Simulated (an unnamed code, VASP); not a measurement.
## Al16H47 (V_H): VASP beside the unnamed code

Aim: how closely do two programs agree when they are given the same cell, functional and k mesh? Of the first pair: The structure shown is the start of the unnamed-code relaxation below; VASP solves that cell, so the two are compared at the walk's first step.

Method: plane waves, with VASP 6.6.1 beside it; HSE06 form with 15 % exact exchange, in the unnamed code.

In doubt: the hybrid run may have settled on a false gap or state, so the values of those runs are not to be relied on.

## Step 1: Starting point

The cell holds 63 atoms: 16 Al and 47 H. Its edges and angles: a = 9.317 Å, b = 9.317 Å, c = 9.317 Å, α = 55.6°, β = 55.6°, γ = 55.6°. It derives from AlH3 (AlH3 (R-3c)). Nearest the centre at fractional (0.375, 0.559, 0.691): Al7 at 2.05 Å, Al16 at 2.06 Å, H35 at 2.27 Å, H57 at 2.27 Å, H38 at 2.32 Å, H25 at 2.33 Å, H36 at 2.36 Å, H33 at 2.36 Å. The cell carries charge +2.

Structure file:

```xyz
63
Lattice="4.3455 2.5088 7.8505 -4.3455 2.5088 7.8505 0.0000 -5.0177 7.8505" Properties=species:S:1:pos:R:3 pbc="T T T"
Al    0.0100   -0.0010    5.8840
Al    4.2835    2.4558    7.9085
Al   -0.0300   -2.5270    9.8160
Al   -0.0110    2.5007   19.5979
Al   -2.1780    1.2670    9.7770
Al    2.1855    3.7418   11.7515
Al   -2.4740   -1.2700   13.9350
Al   -2.1590   -1.2630    7.8500
Al    2.2530    1.2830    9.7470
Al   -2.1735    3.7578   11.7715
Al    2.1890   -1.2740   13.7550
Al    2.1680   -1.2420    7.8780
Al    0.0160    2.5170   13.7590
Al    0.0350   -2.4907   15.6895
Al    0.0050   -0.0140   17.6550
Al    0.1690    0.2560   11.5710
H    -0.7350    1.2230    4.8980
H     1.4430    0.0150    4.9020
H     0.7070    1.2670    6.8560
H    -1.4150   -0.0400    6.8720
H     0.7400   -1.2340    6.8790
H    -0.6700   -1.2810    4.9130
H    -0.7330   -1.2830    8.8420
H     1.4380   -2.4510    8.8950
H     0.5900   -1.2540   10.8910
H    -1.4600   -2.5380   10.7820
H     0.7250   -3.7380   10.8000
H    -0.7410   -3.8080    8.8720
H    -2.9270    2.5040    8.8140
H    -0.7650    1.2950    8.7620
H    -1.4720    2.5090   10.7740
H    -3.5710    1.2170   10.8110
H    -1.3650    0.0700   10.7990
H    -2.8660   -0.0050    8.8310
H    -2.8440   -0.1390   12.7050
H    -1.5460   -0.0360   14.7110
H    -3.8200   -1.1920   14.8570
H    -1.3760   -2.3920   14.6140
H    -2.8320   -2.4940   12.7650
H     1.4990    2.5030    8.7850
H     3.6790    1.1590    8.8280
H     2.9230    2.5060   10.7750
H     0.7730    1.4610   10.6490
H     2.8720    0.0450   10.7990
H     1.4700    0.0280    8.8380
H     1.4070   -0.0480   12.7410
H     3.6140   -1.2470   12.7480
H     2.8820   -0.0050   14.7100
H     0.7600   -1.2570   14.7250
H     2.8900   -2.5290   14.7320
H     1.4850   -2.5130   12.7590
H    -0.7230    3.7040   12.7390
H     1.4500    2.5200   12.7590
H     0.6990    3.8100   14.7060
H    -1.4390    2.4490   14.6920
H     0.7430    1.2880   14.7320
H    -0.6260    1.1410   12.8020
H    -0.7330    1.2300   16.6770
H     1.4390    0.0210   16.6780
H     0.6910    1.2550   18.6260
H    -1.4270   -0.0470   18.6340
H     0.7410   -1.2440   18.6440
H    -0.6910   -1.2580   16.6640
```

## Step 2: unnamed code: relaxation, HSE06 form with 15 % exact exchange

The unnamed code runs on its default PAW (the set named soft_2) files.

The two programs are compared at the cell with which this relaxation starts, whose forces are those of its first step.

input.yaml

```yaml
crystal:
  checkpoint: "../qp2_M1.relax_smeared.run"
  host: checkpoint
total_charge: 2
basis:
  ecutwfc: 420
  xc_grid: 2
hamiltonian:
  xc: { preset: hse06, exx: 0.15 }
kpoints:
  mp_grid: { grid: [1, 1, 1] }
magnetization:
  spin_polarized: true
  initial_magnetization: 1
  spin_locking: { lock_magnetization: hard }
scf:
  occupations: { method: fermi_dirac, width: 0.01 }
  max_iter: 100
output:
  forces: true
  charged_corrections:
    epsilon: [4.97, 4.97, 5.17]
    static_epsilon: [11.61, 11.61, 14.44]
    defect_position: [0.375, 0.55869, 0.69131]
relax:
  f_tol: 0.03
  max_steps: 40
  escape_saddle: false
checkpoint:
  read: "../qp2_M1.relax_smeared.run"
  write: "../qp2_M1.hrelax.run"
  compress: false
  write_wavefunctions: true
  write_every: 100000
```

Launch:

```
> dft run input.yaml --threads 32 --pin off --max-ram 131891MiB --backend cuda --events-out ev --progress --plain --runs-dir out
```

Numbers of over 12 decimals in the logs are rounded to 6 here.

The log of the run:

```text
Warning: checkpoint.read: hamiltonian.xc differs: saved pbesol, current {"exchange":"pbe","correlation":"pbe","exx":{"coeff":0.15,"omega":0.207870}}; the SCF iterates under this deck's functional from the saved state
crystal.checkpoint: the structure is that of <dir>, a `relax` run, at its step 6: its result, under pbesol at a charge of 2 e; 63 atoms read, 0 with a starting moment; this deck's functional is {"exchange":"pbe","correlation":"pbe","exx":{"coeff":0.15,"omega":0.207870}}; crystal.structure_sha256 for this input is
exact exchange: scf.exx.singularity resolves to wigner_seitz, which cuts the screened interaction at the faces of the exchange supercell's Wigner-Seitz cell, so that each pair interacts once, at the shortest of its separations (the periodic images that this leaves out come, for a point-like exchange hole, to about 0.025 eV on a filled level). The cut falls within the interaction's reach, and what an exchange supercel
Engine: dft, aarch64-unknown-linux-gnu
Pseudopotentials: kind: paw
Pseudopotential: Al, paw, valence charge 3, recommended cutoff 420 eV (normal), Al.paw
Pseudopotential: H, paw, valence charge 1, recommended cutoff 420 eV (normal), H.paw
Functional definition: unnamed
  parameter a_1 = 0.15
  parameter omega_1 = 0.207870/angstrom
  exchange = pbe_x + (-a_1)*pbe_x_sr(omega_1) + a_1*exact_x_sr(omega_1)
  correlation = pbe_c
device memory: the entry about to start is reckoned to put 3.8 GiB on a device that reports 182.5 GiB free
GPU FFT provider: cuFFT
GPU libraries: cuBLAS 13.8.1, cuFFT 12.4.0, cuSOLVER 12.3.2
GPU matrix products: emulated (plane waves: as basis.precision tells), large ones in fixed point in workspaces of 1.00 GiB
Crystal: 63 atoms, lattice volume = 513.518 Å³
Basis set: ecut = 420 eV, 10017 PW (Γ), exchange–correlation on 128×128×128 points (8 copies of the dense FFT grid, shifted against one another)
Bands: 110, of which v1, the nominal top of the filled ones, is band 47 counted from 1 (46 counted from 0)
Symmetry: 1 space group operations
Space group: P1 (ITA 1), of the structure as read, at distance tolerance 8.0e-5 Å
Magnetic group: BNS 1.1 (UNI 1), of the structure as read, at distance tolerance 8.0e-5 Å
k-points: 1
Non-local potential: Al, projectors of the file, l = 0: 2, l = 1: 2, l = 2: 1
Non-local potential: H, projectors of the file, l = 0: 2, l = 1: 1
PAW form: soft (Blöchl's): semilocal exchange-correlation on the pseudo side does not see the compensation charge
PAW frozen core: Al, regenerated for the run's functional, and the local potential with it (the file was generated under x = pbe(κ = 0.804, μ = 0.219515), c = pbe(β = 0.066725))
PAW one-centre angular grid: Al, 110 points (default); XC on 64 Gauss nodes
PAW one-centre angular grid: H, 110 points (default); XC on 64 Gauss nodes
Initial density: read from a saved state, or passed on in memory by an earlier SCF of this step, an earlier step, the calling program or the single point that the run made first
Starting moments: Σ|m| = 1 μB on 63 of 63 sites; this step starts from the density that it was given
Initial wavefunctions: pseudopotential atomic-orbital guess
GPU buffer pool allocated for 262144 grid points (all kernels)
GPU transforms: local potential and band sums: pruned to the plane-wave sphere, on 64×64×64
Functional: x = pbe(κ = 0.804, μ = 0.219515), c = pbe(β = 0.066725), warm-up for x = pbe(κ = 0.804, μ = 0.219515) + 0.15 (exact − pbe) at short range (hse, ω = 0.207870 Å⁻¹), c = pbe(β = 0.066725)
iter 1 solved again at ethr=2.28e-4 eV; its pass at ethr=1.00e-1 eV (dr2=2.12e-1 eV) is discarded
SCF iter   1: F=—  HF=-9348.846218 eV  |Δ(HF+E_count)|=         —  Δρ=4.03e-3 (↑4.03e-3 ↓3.93e-3)  dr2=2.10e-1  dr2_m=3.78e-5  M=1.000 μB ∫|m|=1.091 μB  Hψ=1690
preconditioner: auto → none  [insulator: Δε(μ)=0.067 eV  Ē_g=11.263 eV  σ=0.010 eV  W_gap=0.93  n_scr=70 (ndim 8)  ℏωp=15.8 eV  f_vac=0.000  D(μ)=6.60/eV (n_scr^D=26)]
SCF iter   2: F=—  HF=-9348.806529 eV  |Δ(HF+E_count)|=   3.97e-2  Δρ=2.52e-3 (↑2.52e-3 ↓2.45e-3)  dr2=8.22e-2  dr2_m=1.24e-5  M=1.000 μB ∫|m|=1.092 μB  Hψ=440
iter 3 solved again at ethr=1.78e-6 eV; its pass at ethr=8.84e-5 eV (dr2=1.66e-3 eV) is discarded
SCF iter   3: F=—  HF=-9348.783580 eV  |Δ(HF+E_count)|=   2.29e-2  Δρ=2.61e-4 (↑8.17e-5 ↓2.61e-4)  dr2=1.71e-3  dr2_m=5.86e-5  M=1.000 μB ∫|m|=1.093 μB  Hψ=1161
SCF iter   4: F=—  HF=-9348.783618 eV  |Δ(HF+E_count)|=   3.79e-5  Δρ=3.49e-4 (↑6.19e-5 ↓3.49e-4)  dr2=2.60e-3  dr2_m=1.17e-4  M=1.000 μB ∫|m|=1.094 μB  Hψ=323
SCF iter   5: F=—  HF=-9348.783359 eV  |Δ(HF+E_count)|=   2.59e-4  Δρ=6.37e-5 (↑3.41e-5 ↓6.37e-5)  dr2=1.43e-4  dr2_m=2.31e-6  M=1.000 μB ∫|m|=1.094 μB  Hψ=372
SCF iter   6: F=—  HF=-9348.783337 eV  |Δ(HF+E_count)|=   2.17e-5  Δρ=1.55e-5 (↑1.55e-5 ↓1.48e-5)  dr2=5.25e-6  dr2_m=1.02e-7  M=1.000 μB ∫|m|=1.094 μB  Hψ=316
[...]
SCF iter   3: F=-9353.976725 eV  HF=-9353.977209 eV  |Δ(HF+E_count)|=   2.42e-3  Δρ=1.83e-4 (↑1.83e-4 ↓1.78e-4)  dr2=8.77e-4  dr2_m=3.07e-5  M=1.000 μB ∫|m|=1.155 μB  Hψ=895
SCF 8 stopped early in 3 iterations: F = -9353.976725 eV  dr2 = 8.77e-4
[...]
SCF iter   1: F=—  HF=-9353.976752 eV  |Δ(HF+E_count)|=         —  Δρ=1.63e-5 (↑6.81e-6 ↓1.63e-5)  dr2=3.65e-6  dr2_m=4.57e-7  M=1.000 μB ∫|m|=1.155 μB  Hψ=623
SCF iter   2: F=—  HF=-9353.976751 eV  |Δ(HF+E_count)|=   3.06e-8  Δρ=7.30e-6 (↑6.03e-6 ↓7.30e-6)  dr2=9.98e-7  dr2_m=1.58e-7  M=1.000 μB ∫|m|=1.155 μB  Hψ=316
SCF iter   3: F=—  HF=-9353.976752 eV  |Δ(HF+E_count)|=   3.31e-8  Δρ=6.59e-6 (↑4.99e-6 ↓6.59e-6)  dr2=1.42e-7  dr2_m=1.42e-7  M=1.000 μB ∫|m|=1.155 μB  Hψ=316
SCF iter   4: F=—  HF=-9353.976752 eV  |Δ(HF+E_count)|=   3.78e-7  Δρ=2.78e-6 (↑1.51e-6 ↓2.78e-6)  dr2=1.04e-7  dr2_m=1.95e-8  M=1.000 μB ∫|m|=1.155 μB  Hψ=427
SCF iter   5: F=-9353.976752 eV  HF=-9353.976752 eV  |Δ(HF+E_count)|=   6.67e-8  Δρ=1.06e-6 (↑5.68e-7 ↓1.06e-6)  dr2=3.09e-8  dr2_m=1.83e-9  M=1.000 μB ∫|m|=1.155 μB  Hψ=398
SCF 10 converged in 5 iterations: F = -9353.976752 eV  dr2 = 3.09e-8
  Residual-converged pass: ⟨swp⟩=2.0  Hψ=309  notcnv=0  max |occ|·‖R‖ = 4.4e-6 eV (tolerance 6.7e-6 eV)  dr2=3.10e-8  dr2_m=1.89e-9  dr2_onsite=1.69e-10  max |Δocc| = 1.6e-13
hybrid outer 3: dexx = +7.854e-7 eV, tail = 6.59e-8 eV, Δε = 5.16e-4 eV (about 6.96e-5 eV left of the loop's levels), ΔF = 4.54e-4 eV/Å (tail 5.19e-4)
the filled states extend beyond the cell (their overlap across the Brillouin zone is 0.019, against 0 in a metal and nearly 1 for localised states). With one k-point a hybrid's gap, moments and forces can then be wrong. Use a denser k-mesh, or a larger cell for a defect
The gap between the highest filled level (band 45 at σ=↓ k=0, 0.988 eV) and the lowest unfilled level (band 46 at σ=↓ k=0, 1.207 eV) of the accepted state, 0.219 eV, is smaller than 0.231 eV, by which the exchange kernel's term at q+G=0 lowers a full level on this exchange mesh (bands and k-points counted from 0, the k-points as the SCF solved them, reduced by symmetry). At such a gap a filling with electrons moved f
this state was not tested for a lower state beside it, because the functional holds exact exchange (a hybrid, or Hartree-Fock), whose exchange loop this test does not read (fock_operator); the stability check (scf.self_checks: high) cannot read this state: a pseudopotential is PAW: the check reads norm-conserving sets alone
relax step   3: F+E_penalty+E_count = -9353.97675197 eV  Δ(F+E_penalty+E_count) = -9.007e-3 eV  max|allowed force component| = 2.301e-2 eV/Å  Δτ_max = 0.0190 Å  (12 SCF iters, accepted)
hybrid SCF converged: 3 outer / 12 inner (+0 warm-up), last move |dexx| = 7.85e-7 eV, tail = 6.59e-8 eV
Magnetization: 1.0000 μB (47.0000 up, 46.0000 down)
Absolute magnetization: 1.1617 μB (∫|ρ↑−ρ↓|, with the PAW one-centre terms)
Spin contamination: 0.0017 ħ² per cell (⟨S²⟩ above its minimum at these occupations)
Per-site moments (μB) at R_I (Å): [(5.003107964249621e-5, 0.708935), (7.365690100910543e-6, 0.693565), (0.028277, 0.710247), (-0.000826467, 0.709269), (0.027221, 0.707791), (-0.000697249, 0.708449), (0.034202, 0.711348), (0.028850, 0.706859), (-1.971726949881725e-5, 0.7054863
Free energy (F): -9353.976752 eV
Frozen-core exchange: fock
Harris-Foulkes:  -9353.976752 eV  (|F-HF|=1.01e-8)
Internal energy: -9353.976748 eV  (E = F + TS)
E sigma→0 (E₀):  -9353.976750 eV
Entropy (-TS):   -0.000004 eV (-0.000 meV/atom)
Fermi energy:    1.097531 (↑ 2.585136, ↓ 1.097530) eV
--- Per-component energies (eV) ---
  E_band       = -219.982901
  E_kinetic    = 1031.884048
  E_local      = -679.920710  (includes V_loc(G=0)·N_el)
  E_nonlocal   = 215.583468
  E_hartree    = 178.947782
  E_xc         = -936.860560
  E_vxc        = -890.382250  (∫ρ·V_xc dr)
  E_exx        = -86.215623  (= α·E_x^exact, valence–valence)
  E_paw        = -7533.459989  (= ΣΔE_a)
  E_vpaw       = -82.549604  (= ΣTr[D̂ρ^β])
  E_aug_tail   = -0.061925  (compensation charges beyond the density's cutoff)
  E_ewald      = -1543.439145
  E_core_change = -0.434093  (= ΣΔE_core)
  E_smearing   = -0.000004  (= −TS)
  E_closure    = 0.000000  (closes the sum)
  E_deformation_potential = 21.191336  (in the stress; not in F)
  Σ components = -9353.976752   (vs F -9353.976752, Δ=-1.82e-12)
--- Forces (eV/Å), atoms counted from 1 ---
  atom   1  Al     0.00171726     0.00559664     0.00251980
  atom   2  Al     0.00401092     0.00378720    -0.00431151
  atom   3  H     -0.00078848     0.01074446     0.00713087
  atom   4  H     -0.00131396     0.00382928    -0.00140748
  atom   5  H     -0.00860106     0.00159254    -0.00442509
  atom   6  H     -0.00037250    -0.00562172     0.00117085
  [... 57 more lines of this table ...]
  max |Σ_I F_I| component: 1.34e-5 eV/Å
--- Charged-cell corrections in eV (Makov–Payne, q = +2.000 e, ε = [11.610, 11.610, 14.440]) ---
  F (periodic)     = -9353.976752  (uncorrected; the corrections below are reported, never added to it)
  E_corr1          = +0.831933  (monopole, q²α_M/2ε̄L, of the cell on which ε is isotropic)
  F Makov-Payne    = -9353.144819  (F + E_corr1; no measured alignment; for a localised charge, not one spread in a band: unchecked)
  no potential alignment in this run, which stands beside a crystal: run the host's input off dft write-host-input, and read the two finished runs by dft place-levels (neither reads a slab, a wire or a sheet, whose cell leaves a vacuum)
--- Band table (eV) ---
  k-point 0 ↑: bands = ["-8.3739", "-6.2531", "-6.0561", "-5.8495", "-5.8106", "-5.7074", "-5.6962", "-5.6561", "-5.6423", "-5.6144", "-5.5792", "-5.3132", "-3.9999", "-3.9730", "-3.8323", "-2.7155", 
  k-point 0 ↓: bands = ["-8.3224", "-6.2079", "-6.0024", "-5.7966", "-5.7597", "-5.6383", "-5.6261", "-5.5817", "-5.5714", "-5.5435", "-5.5264", "-5.2574", "-3.8972", "-3.8717", "-3.8000", "-2.6236", 
  guard bands above this table: 10 of the run's 110 bands. The solve was not asked for them (output.publish_guard_bands: true or output.eigenvalues: true publishes all)
--- Relaxed structure (3 steps of the walk, 3 accepted, 0 SCFs on fresh bases) ---
  F+E_penalty+E_count = -9353.97675197 eV   max|allowed force component| = 2.301e-2 eV/Å
  atoms:
    - { symbol: Al, position: [0.250792, 0.248931, 0.249840] }
    - { symbol: Al, position: [-0.00823522, 0.00618822, 0.00900158] }
    - { symbol: H, position: [0.200167, 0.374965, 0.049883] }
    - { symbol: H, position: [0.375115, 0.048539, 0.200749] }
    - { symbol: H, position: [0.450867, 0.299621, 0.123885] }
    - { symbol: H, position: [0.125884, 0.447389, 0.301956] }
  [... 57 more lines of this table ...]
```

Wall time 5.8 s (1 × NVIDIA GB200 with 32 threads of Arm Neoverse V2, shared host).

In the SCF lines HF is the Harris–Foulkes energy and dr2 the Hartree energy of the density residual, in eV; the loop may stop once dr2 is under the threshold and the program's other checks hold. Hψ counts applications of the Hamiltonian.

(Continued in part 2 of 2.)

[Lines on the potential files, build, host, timing and source positions are cut from VASP's logs without a mark.]

[Logs are printed without paths, hosts, clocks, repeated set-up lines and the standing remarks that a program may print on its own settings, such as how far it seeks lower states.]

[Hosts, paths, dates, database ids (printed as entryN), source tags and the programs' standing remarks are cut or masked in the printed files.]

[VASP runs that did not converge can be left out without a line of their own.]
